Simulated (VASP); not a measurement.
# CdAu (Pmma) in VASP: settings compared

One crystal, CdAu, is run at these levels: LDA, PBEsol, BLYP; tasks: single point.

Everything below comes from runs of VASP 6.6.1. Logs are shortened: lines on timing, memory, paths and dates and some standing lists are left out, and cuts for length are marked.

**1. The crystal as given**

It takes space group Pmma (No. 51, orthorhombic). Conventional cell: a = 4.764 Å, b = 3.154 Å, c = 4.864 Å, α = 90.00°, β = 90.00°, γ = 90.00°. Around Cd (site symmetry mm2) lie 8 Au at 2.90 to 2.92 Å and 4 Cd at 3.00 to 3.15 Å. Au (site symmetry mm2) has 8 Cd at 2.90 to 2.92 Å and 4 Au at 3.00 to 3.15 Å as nearest neighbours.

**2. Single point, LDA**

The input, INCAR:

```
SYSTEM = CdAu
ALGO = Normal ; EDIFF = 1E-6
ENCUT = 520 ; ISIF = 2
ISMEAR = 0 ; LASPH = .TRUE.
LCHARG = .FALSE. ; LREAL = .FALSE.
LWAVE = .FALSE. ; NBANDS = 31
NELM = 100 ; PREC = Accurate
SIGMA = 0.1
```

The input, KPOINTS:

```
k-points
0
G
  5 7 5
  0 0 0
```

The input, POSCAR:

```
CdAu
1.0
    4.7645000000      0.0000000000      0.0000000000
    0.0000000000      3.1540000000      0.0000000000
    0.0000000000      0.0000000000      4.8644000000
Cd Au
2 2
Direct
    0.2500000000      0.0000000000      0.3120000000
    0.7500000000      0.0000000000      0.6880000000
    0.2500000000      0.5000000000      0.8120000000
    0.7500000000      0.5000000000      0.1880000000
```

Potentials or basis: VASP PAW LDA potentials, release 64 (Cd, Au).

Launch:

```bash
$ cat potpaw_LDA.64/Cd/POTCAR potpaw_LDA.64/Au/POTCAR > POTCAR
$ mpirun -np 1 vasp_std > vasp.out
```

OUTCAR:

```text
SYSTEM = CdAu
   EDIFF = 1E-6
   ENCUT = 520
   ISIF = 2
   ISMEAR = 0
   LASPH = .TRUE.
   LREAL = .FALSE.
   NELM = 100
   PREC = Accurate

 ion  position               nearest neighbor table
   1  0.250  0.000  0.312-   3 2.90   3 2.90   3 2.90   3 2.90   4 2.92   4 2.92   4 2.92   4 2.92
                             2 3.00   2 3.00
   2  0.750  0.000  0.688-   4 2.90   4 2.90   4 2.90   4 2.90   3 2.92   3 2.92   3 2.92   3 2.92
                             1 3.00   1 3.00
   3  0.250  0.500  0.812-   1 2.90   1 2.90   1 2.90   1 2.90   2 2.92   2 2.92   2 2.92   2 2.92
                             4 3.00   4 3.00
   4  0.750  0.500  0.188-   2 2.90   2 2.90   2 2.90   2 2.90   1 2.92   1 2.92   1 2.92   1 2.92
                             3 3.00   3 3.00

  LATTYP: Found a simple orthorhombic cell.
 ALAT       =     3.1540000000
 B/A-ratio  =     1.5106214331
 C/A-ratio  =     1.5422954978

  Lattice vectors:

 A1 = (   0.0000000000,  -3.1540000000,   0.0000000000)
 A2 = (   4.7645000000,   0.0000000000,   0.0000000000)
 A3 = (   0.0000000000,   0.0000000000,   4.8644000000)

Analysis of symmetry for initial positions (statically):
=====================================================================
 Subroutine PRICEL returns:
 Original cell was already a primitive cell.

 Routine SETGRP: Setting up the symmetry group for a
 simple orthorhombic supercell.

 Subroutine GETGRP returns: Found  8 space group operations
 (whereof  4 operations were pure point group operations)
 out of a pool of  8 trial point group operations.

The static configuration has the point symmetry C_2h.
 The point group associated with its full space group is D_2h.

Analysis of symmetry for dynamics (positions and initial velocities):
=====================================================================
 Subroutine PRICEL returns:
 Original cell was already a primitive cell.

 Routine SETGRP: Setting up the symmetry group for a
 simple orthorhombic supercell.

 Subroutine GETGRP returns: Found  8 space group operations
 (whereof  4 operations were pure point group operations)
 out of a pool of  8 trial point group operations.

The dynamic configuration has the point symmetry C_2h.
 The point group associated with its full space group is D_2h.

 Subroutine INISYM returns: Found  8 space group operations
 (whereof  4 operations are pure point group operations),
 and found     1 'primitive' translations

----------------------------------------------------------------------------------------

                                     Primitive cell

  volume of cell :      73.0985

  direct lattice vectors                    reciprocal lattice vectors
     4.764500000  0.000000000  0.000000000     0.209885612  0.000000000  0.000000000
     0.000000000  3.154000000  0.000000000     0.000000000  0.317057705  0.000000000
     0.000000000  0.000000000  4.864400000     0.000000000  0.000000000  0.205575199

  length of vectors
     4.764500000  3.154000000  4.864400000     0.209885612  0.317057705  0.205575199

  position of ions in fractional coordinates (direct lattice)
     0.250000000  0.000000000  0.312000000
     0.750000000  0.000000000  0.688000000
     0.250000000  0.500000000  0.812000000
     0.750000000  0.500000000  0.188000000

  ion indices of the primitive-cell ions
   primitive index   ion index
                 1           1
                 2           2
                 3           3
                 4           4

----------------------------------------------------------------------------------------

 KPOINTS: k-points

Automatic generation of k-mesh.
 Grid dimensions read from file:
 generate k-points for:    5    7    5

 Generating k-lattice:

  Cartesian coordinates                     Fractional coordinates (reciprocal lattice)
     0.041977122  0.000000000  0.000000000     0.200000000  0.000000000  0.000000000
     0.000000000  0.045293958  0.000000000     0.000000000  0.142857143  0.000000000
     0.000000000  0.000000000  0.041115040     0.000000000  0.000000000  0.200000000

  Length of vectors
     0.041977122  0.045293958  0.041115040

  Shift w.r.t. Gamma in fractional coordinates (k-lattice)
     0.000000000  0.000000000  0.000000000

 Subroutine IBZKPT returns following result:
 ===========================================

 Found     36 irreducible k-points:

 Following reciprocal coordinates:
            Coordinates               Weight
  0.000000  0.000000  0.000000      1.000000
  0.200000  0.000000  0.000000      2.000000
  0.400000  0.000000  0.000000      2.000000
  0.000000  0.142857  0.000000      2.000000
  0.200000  0.142857  0.000000      4.000000
  0.400000  0.142857  0.000000      4.000000
[... 16 lines left out ...]
  0.200000  0.428571  0.200000      8.000000
  0.400000  0.428571  0.200000      8.000000
 [... further k-points ...]
   k-points           NKPTS =     36   k-points in BZ     NKDIM =     36   number of bands    NBANDS=     31
   number of dos      NEDOS =    301   number of ions     NIONS =      4
   total plane-waves  NPLWV =  31104
   dimension x,y,z NGX =    36 NGY =   24 NGZ =   36
   dimension x,y,z NGXF=    72 NGYF=   48 NGZF=   72
   ions per type =               2   2
   NGX,Y,Z   is equivalent  to a cutoff of  12.56, 12.65, 12.30 a.u.
   NGXF,Y,Z  is equivalent  to a cutoff of  25.12, 25.30, 24.61 a.u.
 SYSTEM =  CdAu
   PREC   = accura    normal or accurate (medium, high low for compatibility)
   ISTART =      0    job   : 0-new  1-cont  2-samecut
   ICHARG =      2    charge: 1-file 2-atom 10-const
   ISPIN  =      1    spin polarized calculation?
   LNONCOLLINEAR =      F non collinear calculations
   LSORBIT =      F    spin-orbit coupling
   LASPH  =      T    aspherical Exc in radial PAW
   ENCUT  =  520.0 eV  38.22 Ry    6.18 a.u.   8.86  5.86  9.04*2*pi/ulx,y,z
   NELM   =    100;   NELMIN=  2; NELMDL= -5     # of ELM steps
   EDIFF  = 0.1E-05   stopping-criterion for ELM
   LREAL  =      F    real-space projection
   EDIFFG = 0.1E-04   stopping-criterion for IOM
   NSW    =      0    number of steps for IOM
   IBRION =     -1    ionic relax: 0-MD 1-quasi-New 2-CG
   NFREE  =      0    steps in history (QN), initial steepest desc. (CG)
   ISIF   =      2    stress and relaxation
   ISYM   =      2    0-nonsym 1-usesym 2-fastsym
   POTIM  = 0.5000    time-step for ionic-motion
   TEBEG  =    0.0;   TEEND  =   0.0 temperature during run
   PSTRESS=    0.0 pullay stress
   NELECT =      46.0000    total number of electrons
   NUPDOWN=      -1.0000    fix difference up-down
   EMIN   =  10.00;   EMAX   =-10.00  energy-range for DOS
   EFERMI =   0.00;   METHOD = LEGACY
   ISMEAR =     0;   SIGMA  =   0.10  broadening in eV -4-tet -1-fermi 0-gaus
   EFERMI_NEDOS =   21; number of points for ismear=-14 and -15
   IALGO  =     38    algorithm
   IMIX   =      4    mixing-type and parameters
     AMIX     =   0.40;   BMIX     =  1.00
     AMIX_MAG =   1.60;   BMIX_MAG =  1.00
  volume/ion in A,a.u.               =      18.27       123.32
  Fermi-wavevector in a.u.,A,eV,Ry     =   1.402893  2.651084 26.777761  1.968110
  Thomas-Fermi vector in A             =   2.525610
   LORBIT       =      0    0 simple, 1 ext, 2 COOP (PROOUT), +10 PAW based schemes
   GGA     = CA    functional components
   LHFCALC =     F    Hartree Fock is set to
   AEXX    =    0.0000 exact exchange contribution
   IVDW    =     0    specifies the selected vdW correction
   LEPSILON=     F    determine dielectric tensor
   LRPA    =     F    only Hartree local field effects (RPA)
 non-spin polarized calculation
 Gauss-broadening in eV      SIGMA  =   0.10
  energy-cutoff  :      520.00
  volume of cell :       73.10
 maximum number of plane-waves:      1982
 NGX is ok and might be reduce to    36
   NGX = 17   NGY = 11   NGZ = 19

 number of electron      46.0000039 magnetization

 Free energy of the ion-electron system (eV)
  ---------------------------------------------------
  ext. energy  EPLUGINS =         0.00000000
  ---------------------------------------------------
  free energy    TOTEN  =       -12.65006030 eV

  energy without entropy =      -12.64742051  energy(sigma->0) =      -12.64874041

 E-fermi :   6.1623     XC(G=0): -12.4356

 val. band max:        6.1008115514   @ k =   0.0000   0.1429   0.0000
 cond. band min:       6.2480918904   @ k =   0.2000   0.1429   0.4000
 fundamental gap:      0.1472803390
 Fermi energy:         6.1622551414

 k-point     1 :       0.0000    0.0000    0.0000
  band No.  band energies     occupation
      1      -3.6340      2.00000
      2      -3.4837      2.00000
      3      -3.4095      2.00000
      4      -3.2988      2.00000
      5      -3.1220      2.00000
      6      -2.7716      2.00000
[... 23 lines left out ...]
     30      16.5175      0.00000
     31      18.6081      0.00000

 k-point     2 :       0.2000    0.0000    0.0000
  band No.  band energies     occupation
      1      -3.4916      2.00000
      2      -3.3688      2.00000
      3      -3.3166      2.00000
      4      -3.1627      2.00000
      5      -3.1065      2.00000
      6      -2.7509      2.00000
[... 23 lines left out ...]
     30      17.5186      0.00000
     31      18.1068      0.00000

 k-point     3 :       0.4000    0.0000    0.0000
  band No.  band energies     occupation
      1      -3.3578      2.00000
      2      -3.2538      2.00000
      3      -3.1547      2.00000
      4      -3.0777      2.00000
      5      -2.8844      2.00000
      6      -2.7403      2.00000
[... 23 lines left out ...]
     30      17.1645      0.00000
     31      18.6789      0.00000

 k-point     4 :       0.0000    0.1429    0.0000
  band No.  band energies     occupation
      1      -3.3965      2.00000
      2      -3.3461      2.00000
      3      -3.2722      2.00000
      4      -3.1974      2.00000
      5      -2.9354      2.00000
      6      -2.8407      2.00000
[... 635 lines left out ...]
     30      13.3100      0.00000
     31      13.9288      0.00000

 k-point    23 :       0.2000    0.4286    0.2000
  band No.  band energies     occupation
      1      -3.3167      2.00000
      2      -3.1858      2.00000
      3      -3.1012      2.00000
      4      -3.0107      2.00000
      5      -2.9245      2.00000
      6      -2.8280      2.00000
[... 23 lines left out ...]
     30      13.6073      0.00000
     31      14.6089      0.00000

 k-point    24 :       0.4000    0.4286    0.2000
  band No.  band energies     occupation
      1      -3.3699      2.00000
      2      -3.2743      2.00000
      3      -3.0679      2.00000
      4      -2.9788      2.00000
      5      -2.9097      2.00000
      6      -2.8428      2.00000
[... 23 lines left out ...]
     30      14.6076      0.00000
     31      15.1373      0.00000

 [... further k-points ...]

------------------------ aborting loop because EDIFF is reached ----------------------------------------

  FORCE on cell =-STRESS in cart. coord.  units (eV):
  Direction    XX          YY          ZZ          XY          YZ          ZX
  --------------------------------------------------------------------------------------
  -------------------------------------------------------------------------------------
  Total       -1.7216754     -2.1041483     -1.2888068      0.0000000      0.0000000      0.0000000
  in kB      -37.7357990    -46.1188659    -28.2481548      0.0000000      0.0000000      0.0000000
  external PRESSURE =     -37.3676066 kB  Pullay stress =       0.0000000 kB

 VOLUME and BASIS-vectors are now :
 -----------------------------------------------------------------------------
  energy-cutoff  :      520.00
  volume of cell :       73.10
      direct lattice vectors                 reciprocal lattice vectors
     4.764500000  0.000000000  0.000000000     0.209885612  0.000000000  0.000000000
     0.000000000  3.154000000  0.000000000     0.000000000  0.317057705  0.000000000
     0.000000000  0.000000000  4.864400000     0.000000000  0.000000000  0.205575199

 POSITION                                       TOTAL-FORCE (eV/Angst)
 -----------------------------------------------------------------------------------
      1.19112      0.00000      1.51769        -0.000000      0.000000     -0.236800
      3.57337      0.00000      3.34671         0.000000      0.000000      0.236800
      1.19112      1.57700      3.94989         0.000000     -0.000000      0.116967
      3.57337      1.57700      0.91451         0.000000      0.000000     -0.116967
 -----------------------------------------------------------------------------------
    total drift:                                0.000000      0.000000     -0.000000

  FREE ENERGIE OF THE ION-ELECTRON SYSTEM (eV)
  ---------------------------------------------------
  free  energy   TOTEN  =       -12.6500603041 eV

  energy  without entropy=      -12.6474205062  energy(sigma->0) =      -12.64874041
```

Wall time 48 s (1 thread of Intel Xeon Platinum 8259CL at 2.50GHz (Skylake/Cascade Lake), shared host); peak memory 0.2 GiB.

Results:

```
Free energy            : -12.6501 eV
Pressure               : -3.7 GPa
Largest force          : 0.237 eV/Å
Band gap on the k mesh : none (metal or under the smearing width)
```

Forces in eV/Å, atoms in the order of the input:
```
Cd   0.000  0.000 -0.237
Cd   0.000  0.000  0.237
Au   0.000  0.000  0.117
Au   0.000  0.000 -0.117
```

Stress tensor (GPa, compression positive):
```
-3.77  0.00  0.00
 0.00 -4.61  0.00
 0.00  0.00 -2.82
```

Levels at points of the mesh, in eV from the Fermi level:
| k point | band 19 | band 20 | band 21 | band 22 | band 23 | band 24 | band 25 | band 26 | band 27 | band 28 |
| --- | --- | --- | --- | --- | --- | --- | --- | --- | --- | --- |
| (0.00, 0.00, 0.00) | -3.54 | -3.51 | -3.45 | -1.84 | -1.39 | -0.23 | 1.76 | 4.78 | 5.28 | 6.28 |

The run has no spin-orbit coupling, so splittings on Au are missing.

**3. Single point, PBEsol**

The input, INCAR:

```
SYSTEM = CdAu
PREC = Accurate
ENCUT = 520
EDIFF = 1E-7
ISMEAR = 0
SIGMA = 0.1
LREAL = .FALSE.
LASPH = .TRUE.
NELM = 100
ALGO = Normal
ISIF = 2
LWAVE = .FALSE.
LCHARG = .FALSE.
GGA = PS
NBANDS = 31
```

The input, KPOINTS:

```
Automatic mesh
0
G
  5 7 5
  0 0 0
```

POSCAR is that of step 2.

Potentials or basis: VASP PAW PBE potentials, release 64 (Cd, Au).

Launch:

```bash
$ cat potpaw_PBE.64/Cd/POTCAR potpaw_PBE.64/Au/POTCAR > POTCAR
$ mpirun -np 1 vasp_std > vasp.out
```

Wall time 52 s (1 thread of Intel Xeon Platinum 8259CL at 2.50GHz (Skylake/Cascade Lake), shared host); peak memory 0.22 GiB.

Results (log left out):

* Free energy: -10.9805 eV
* Pressure: 0.0 GPa
* Largest force: 0.245 eV/Å
* Band gap on the k mesh: none (metal or under the smearing width)

Forces in eV/Å, atoms in the order of the input:
```
Cd   0.000  0.000 -0.245
Cd   0.000  0.000  0.245
Au   0.000  0.000  0.112
Au   0.000  0.000 -0.112
```

Stress tensor (GPa, compression positive):
```
-0.04  0.00  0.00
 0.00 -1.04  0.00
 0.00  0.00  1.04
```

Levels at points of the mesh, in eV from the Fermi level:
| k point | band 21 | band 22 | band 23 | band 24 | band 25 | band 26 |
| --- | --- | --- | --- | --- | --- | --- |
| (0.00, 0.00, 0.00) | -3.44 | -1.86 | -1.40 | -0.24 | 1.81 | 4.81 |

Caveat: the PAW data sets were made with another functional, which shifts forces and pressure a little.

[end of part 1 of 2]
